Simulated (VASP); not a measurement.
# BaFe2S3 with r2SCAN + rVV10: from relaxation to properties, part 7 of 7

How well does r2SCAN + rVV10 reproduce what experiment finds for BaFe2S3? The cell is relaxed first, and properties follow on it. The start is a cell from a database of measured crystal structures.

VASP 6.6.1; r2SCAN with rVV10, spin-polarised from a ferromagnetic start; plane waves and PAW (Ba_sv, Fe, S).

Still holding for the runs below: The magnetic state follows from one typed start and may not be the lowest. Experiment finds antiferromagnetic order in this phase (below 119 K, arxiv:1507.05864), so this ferromagnetic run describes another state. The k-mesh is coarse for a metal.

So far. Step 5 (Band structure (r2SCAN + rVV10)): Spin up: of the bands kept, 1 crosses the Fermi level on this path. Spin down: of the bands kept, 1 crosses the Fermi level on this path. Step 6 (Density of states (r2SCAN + rVV10)): The finer mesh and the other smearing move the Fermi level by +0.00 eV from the 3×3×4 run, a small shift, which tests the Fermi level alone. The relaxed cell has a, b, c = 8.782, 11.314, 5.312 Å (conventional setting).

### Step 7. Zone-centre phonons (r2SCAN + rVV10)

Zone-centre modes test whether the atoms sit at a minimum within this cell. IBRION = 6 takes the force constants from differences of forces between displaced cells, so the forces must be tight.

The input, INCAR:

```
SYSTEM = BaFe2S3
PREC = Accurate
ENCUT = 400
EDIFF = 1E-08
NELM = 100
ISMEAR = 1
SIGMA = 0.2
LREAL = .FALSE.
ALGO = Normal
METAGGA = R2SCAN
LUSE_VDW = .TRUE.
IVDW_NL = 2
BPARAM = 11.95
CPARAM = 0.0093
LASPH = .TRUE.
NBANDS = 71
ISPIN = 2
MAGMOM = 0.026 0.026 3.253 3.253 3.253 3.253 0.178 0.178 0.178 0.178 0.156 0.156
LMAXMIX = 4
LORBIT = 11
LWAVE = .FALSE.
LCHARG = .FALSE.
KPAR = 8
IBRION = 6
NFREE = 2
POTIM = 0.015
ISIF = 2
NSW = 1
```

The input, POSCAR:

```
BaFe2S3
1.0
    4.3911239071     -5.6567601445      0.0000000000
    4.3911239071      5.6567601445      0.0000000000
    0.0000000000      0.0000000000      5.3118836455
Ba Fe S
2 4 6
Direct
    0.3151726136      0.6848273864      0.2500000000
    0.6848273864      0.3151726136      0.7500000000
    0.8581544989      0.8581544989      0.0000000000
    0.1418455011      0.1418455011      0.5000000000
    0.1418455011      0.1418455011      0.0000000000
    0.8581544989      0.8581544989      0.5000000000
    0.8270045906      0.5925842256      0.2500000000
    0.1729954094      0.4074157744      0.7500000000
    0.5925842256      0.8270045906      0.7500000000
    0.4074157744      0.1729954094      0.2500000000
    0.8687308052      0.1312691948      0.2500000000
    0.1312691948      0.8687308052      0.7500000000
```

The input, KPOINTS:

```
Automatic mesh
0
Gamma
5 5 6
0 0 0
```

PAW data sets: Ba_sv, Fe and S (PBE family, release 64).

Command:

```sh
$ mpirun -np 8 vasp_std
```

The log of the run:

```text
[banner, memory and clock lines left out]
running    8 mpi-ranks, on    1 nodes
[...]
[... a notice as in an earlier step ...]

 [... a notice as in an earlier step ...]

 [... a notice as in an earlier step ...]

 LDA part: xc-table for (None), standard interpolation
 POSCAR, INCAR and KPOINTS ok, starting setup
[...]
entering main loop
       N       E                     dE             d eps       ncg     rms          rms(c)
Total rVV10 correction in eV:      1.9621156    99.4996742
Total rVV10 correction in eV:      1.9621156    99.4996742
Total rVV10 correction in eV:      1.9621156    99.4996742
Total rVV10 correction in eV:      1.9621156    99.4996742
Total rVV10 correction in eV:      1.9621156    99.4996742
Total rVV10 correction in eV:      1.9621156    99.4996742
Total rVV10 correction in eV:      1.9621156    99.4996742
Total rVV10 correction in eV:      1.9621156    99.4996742
DAV:   1     0.625349097587E+03    0.62535E+03   -0.30118E+04 10224   0.989E+02
DAV:   2    -0.935970600071E+02   -0.71895E+03   -0.66625E+03 10567   0.279E+02
DAV:   3    -0.188517780929E+03   -0.94921E+02   -0.90604E+02 13416   0.117E+02
DAV:   4    -0.194383921776E+03   -0.58661E+01   -0.57837E+01 14960   0.297E+01
DAV:   5    -0.194704965217E+03   -0.32104E+00   -0.32062E+00 15953   0.578E+00    0.333E+01
Total rVV10 correction in eV:      1.9412751    99.4996721
Total rVV10 correction in eV:      1.9412751    99.4996721
Total rVV10 correction in eV:      1.9412751    99.4996721
Total rVV10 correction in eV:      1.9412751    99.4996721
Total rVV10 correction in eV:      1.9412751    99.4996721
Total rVV10 correction in eV:      1.9412751    99.4996721
Total rVV10 correction in eV:      1.9412751    99.4996721
Total rVV10 correction in eV:      1.9412751    99.4996721
DAV:   6    -0.191230707153E+03    0.34743E+01   -0.14537E+02 15044   0.108E+02    0.718E+01
Total rVV10 correction in eV:      1.9706249    99.4996720
Total rVV10 correction in eV:      1.9706249    99.4996720
Total rVV10 correction in eV:      1.9706249    99.4996720
Total rVV10 correction in eV:      1.9706249    99.4996720
Total rVV10 correction in eV:      1.9706249    99.4996720
Total rVV10 correction in eV:      1.9706249    99.4996720
Total rVV10 correction in eV:      1.9706249    99.4996720
Total rVV10 correction in eV:      1.9706249    99.4996720
DAV:   7    -0.167673840770E+03    0.23557E+02   -0.62212E+01 13038   0.893E+01    0.201E+01
Total rVV10 correction in eV:      2.0034280    99.4996719
Total rVV10 correction in eV:      2.0034280    99.4996719
Total rVV10 correction in eV:      2.0034280    99.4996719
Total rVV10 correction in eV:      2.0034280    99.4996719
Total rVV10 correction in eV:      2.0034280    99.4996719
Total rVV10 correction in eV:      2.0034280    99.4996719
[...]
Total rVV10 correction in eV:      2.0659319    99.4996719
Total rVV10 correction in eV:      2.0659319    99.4996719
DAV:  25    -0.170159452812E+03   -0.14945E-07   -0.95897E-09  6860   0.571E-04    0.385E-04
Total rVV10 correction in eV:      2.0659309    99.4996719
Total rVV10 correction in eV:      2.0659309    99.4996719
Total rVV10 correction in eV:      2.0659309    99.4996719
Total rVV10 correction in eV:      2.0659309    99.4996719
Total rVV10 correction in eV:      2.0659309    99.4996719
Total rVV10 correction in eV:      2.0659309    99.4996719
Total rVV10 correction in eV:      2.0659309    99.4996719
Total rVV10 correction in eV:      2.0659309    99.4996719
DAV:  26    -0.170159452819E+03   -0.76798E-08   -0.55028E-09  6568   0.335E-04
Total rVV10 correction in eV:      2.0659310    99.4996719
Total rVV10 correction in eV:      2.0659310    99.4996719
Total rVV10 correction in eV:      2.0659310    99.4996719
Total rVV10 correction in eV:      2.0659310    99.4996719
Total rVV10 correction in eV:      2.0659310    99.4996719
Total rVV10 correction in eV:      2.0659310    99.4996719
Total rVV10 correction in eV:      2.0659310    99.4996719
Total rVV10 correction in eV:      2.0659310    99.4996719
Total rVV10 correction in eV:      2.0659307    99.4996719
Total rVV10 correction in eV:      2.0659307    99.4996719
Total rVV10 correction in eV:      2.0659307    99.4996719
Total rVV10 correction in eV:      2.0659307    99.4996719
Total rVV10 correction in eV:      2.0659307    99.4996719
Total rVV10 correction in eV:      2.0659307    99.4996719
Total rVV10 correction in eV:      2.0659307    99.4996719
Total rVV10 correction in eV:      2.0659307    99.4996719
   1 F= -.17015945E+03 E0= -.17016010E+03  d E =0.195335E-02  mag=    15.0916
[... from here on, the cycles between the ionic steps are left out ...]
   2 F= -.17015922E+03 E0= -.17015987E+03  d E =0.195392E-02  mag=    15.0915
   3 F= -.17015922E+03 E0= -.17015987E+03  d E =0.195387E-02  mag=    15.0915
   4 F= -.17015913E+03 E0= -.17015979E+03  d E =0.196178E-02  mag=    15.0930
   5 F= -.17015935E+03 E0= -.17016000E+03  d E =0.194760E-02  mag=    15.0900
   6 F= -.17015916E+03 E0= -.17015982E+03  d E =0.195371E-02  mag=    15.0915
   7 F= -.17015916E+03 E0= -.17015982E+03  d E =0.195366E-02  mag=    15.0915
   8 F= -.17015807E+03 E0= -.17015879E+03  d E =0.217332E-02  mag=    15.0581
   9 F= -.17015877E+03 E0= -.17015936E+03  d E =0.179763E-02  mag=    15.1247
  10 F= -.17015848E+03 E0= -.17015913E+03  d E =0.194567E-02  mag=    15.0916
  11 F= -.17015848E+03 E0= -.17015913E+03  d E =0.194565E-02  mag=    15.0916
  12 F= -.17015848E+03 E0= -.17015911E+03  d E =0.189105E-02  mag=    15.0920
  13 F= -.17015848E+03 E0= -.17015911E+03  d E =0.189098E-02  mag=    15.0920
  14 F= -.17015873E+03 E0= -.17015943E+03  d E =0.209911E-02  mag=    15.0881
  15 F= -.17015858E+03 E0= -.17015919E+03  d E =0.181445E-02  mag=    15.0945
  16 F= -.17015891E+03 E0= -.17015957E+03  d E =0.197602E-02  mag=    15.0903
  17 F= -.17015854E+03 E0= -.17015918E+03  d E =0.193640E-02  mag=    15.0924
  18 F= -.17015871E+03 E0= -.17015936E+03  d E =0.195825E-02  mag=    15.0911
[...]
hard stop encountered!  aborting job ...
[...]
|     The electronic self-consistency was not achieved in the given           |
[...]
soft stop encountered!  aborting job ...
  19 F= -.17015870E+03 E0= -.17015935E+03  d E =0.195826E-02  mag=    15.0911
 deleting file STOPCAR
```

It took 2.1 h on 8 MPI ranks of Intel Xeon 6975P-C (Granite Rapids), shared host; peak memory 18 GiB.

The run was stopped at its time limit, by a STOPCAR file.

More ranks or a longer limit would be the way on.

### Step 8. Outcome

```
relaxed volume                            : 21.99 Å³/atom
relaxed conventional cell a, b, c         : 8.782, 11.314, 5.312 Å
space group after relaxing, within 0.02 Å : Cmcm (No. 63)
moment of the cell (4×4×6 mesh)           : 15.1 μB
largest site moment (4×4×6 mesh)          : 3.25 μB on Fe3
band gap                                  : none, a metal
DOS at the Fermi level                    : 5.95 states/eV/cell
```

With r2SCAN + rVV10, BaFe2S3 relaxes to 21.99 Å³/atom in space group Cmcm, comes out as a metal and keeps moments of up to 3.25 μB (4×4×6 mesh). Against the listed cell the volume lies +1.3 % (a under 0.05 %, b +0.8 %, c +0.5 %). Not obtained: zone-centre phonons (r2SCAN + rVV10), because the run hit its time limit. Band structure (r2SCAN + rVV10), spin up: Of the bands kept, 1 crosses the Fermi level on this path. Band structure (r2SCAN + rVV10), spin down: Of the bands kept, 1 crosses the Fermi level on this path. Spin-orbit coupling is left out, and with elements this heavy it would split and shift bands near the Fermi level. The k-sampling is coarse for a metal, so the Fermi level, moments, pressures and the shape of the cell carry errors. Only the typed magnetic starts were tried, so the magnetic ground state may differ and with it the other results. Only ferromagnetic starts were used, while the crystal orders antiferromagnetically, so what depends on the order belongs to another state. No search among competing phases was made, and a listed structure need not be the one stable at ambient conditions. All values are for a static lattice at zero temperature.

Calculation against experiment:

```
                                            quantity  measured  r2SCAN with rVV10
                              lattice constant a (Å)     8.787     8.782 (-0.1 %)
                              lattice constant b (Å)    11.225    11.314 (+0.8 %)
                              lattice constant c (Å)     5.288     5.312 (+0.5 %)
moment of Fe (spin part, within the PAW sphere) (μB)       1.2    3.25 (+171.2 %)
```

Measured values from arxiv:1507.05864 (2015).

**Verdict.** The lattice constant a is off by -0.1 %. The lattice constant b is off by +0.8 %. The lattice constant c is off by +0.5 %. The moment of Fe is off by +171.2 %. For lattice constants the calculation has a static lattice, without zero-point motion or thermal expansion (measured at up to 295 K).

[Lines on the potential files, build, host, timing and source positions are cut from VASP's logs without a mark.]

[Logs are printed without paths, hosts, clocks, repeated set-up lines and the standing remarks that a program may print on its own settings, such as how far it seeks lower states.]

[Hosts, paths, dates, database ids (printed as entryN), source tags and the programs' standing remarks are cut or masked in the printed files.]

[A measured line is paired with the nearest computed mode of its activity, which favours agreement.]

[In band tables of VASP the shares of atoms and orbitals are scaled to a sum of 1 inside the atoms' spheres.]
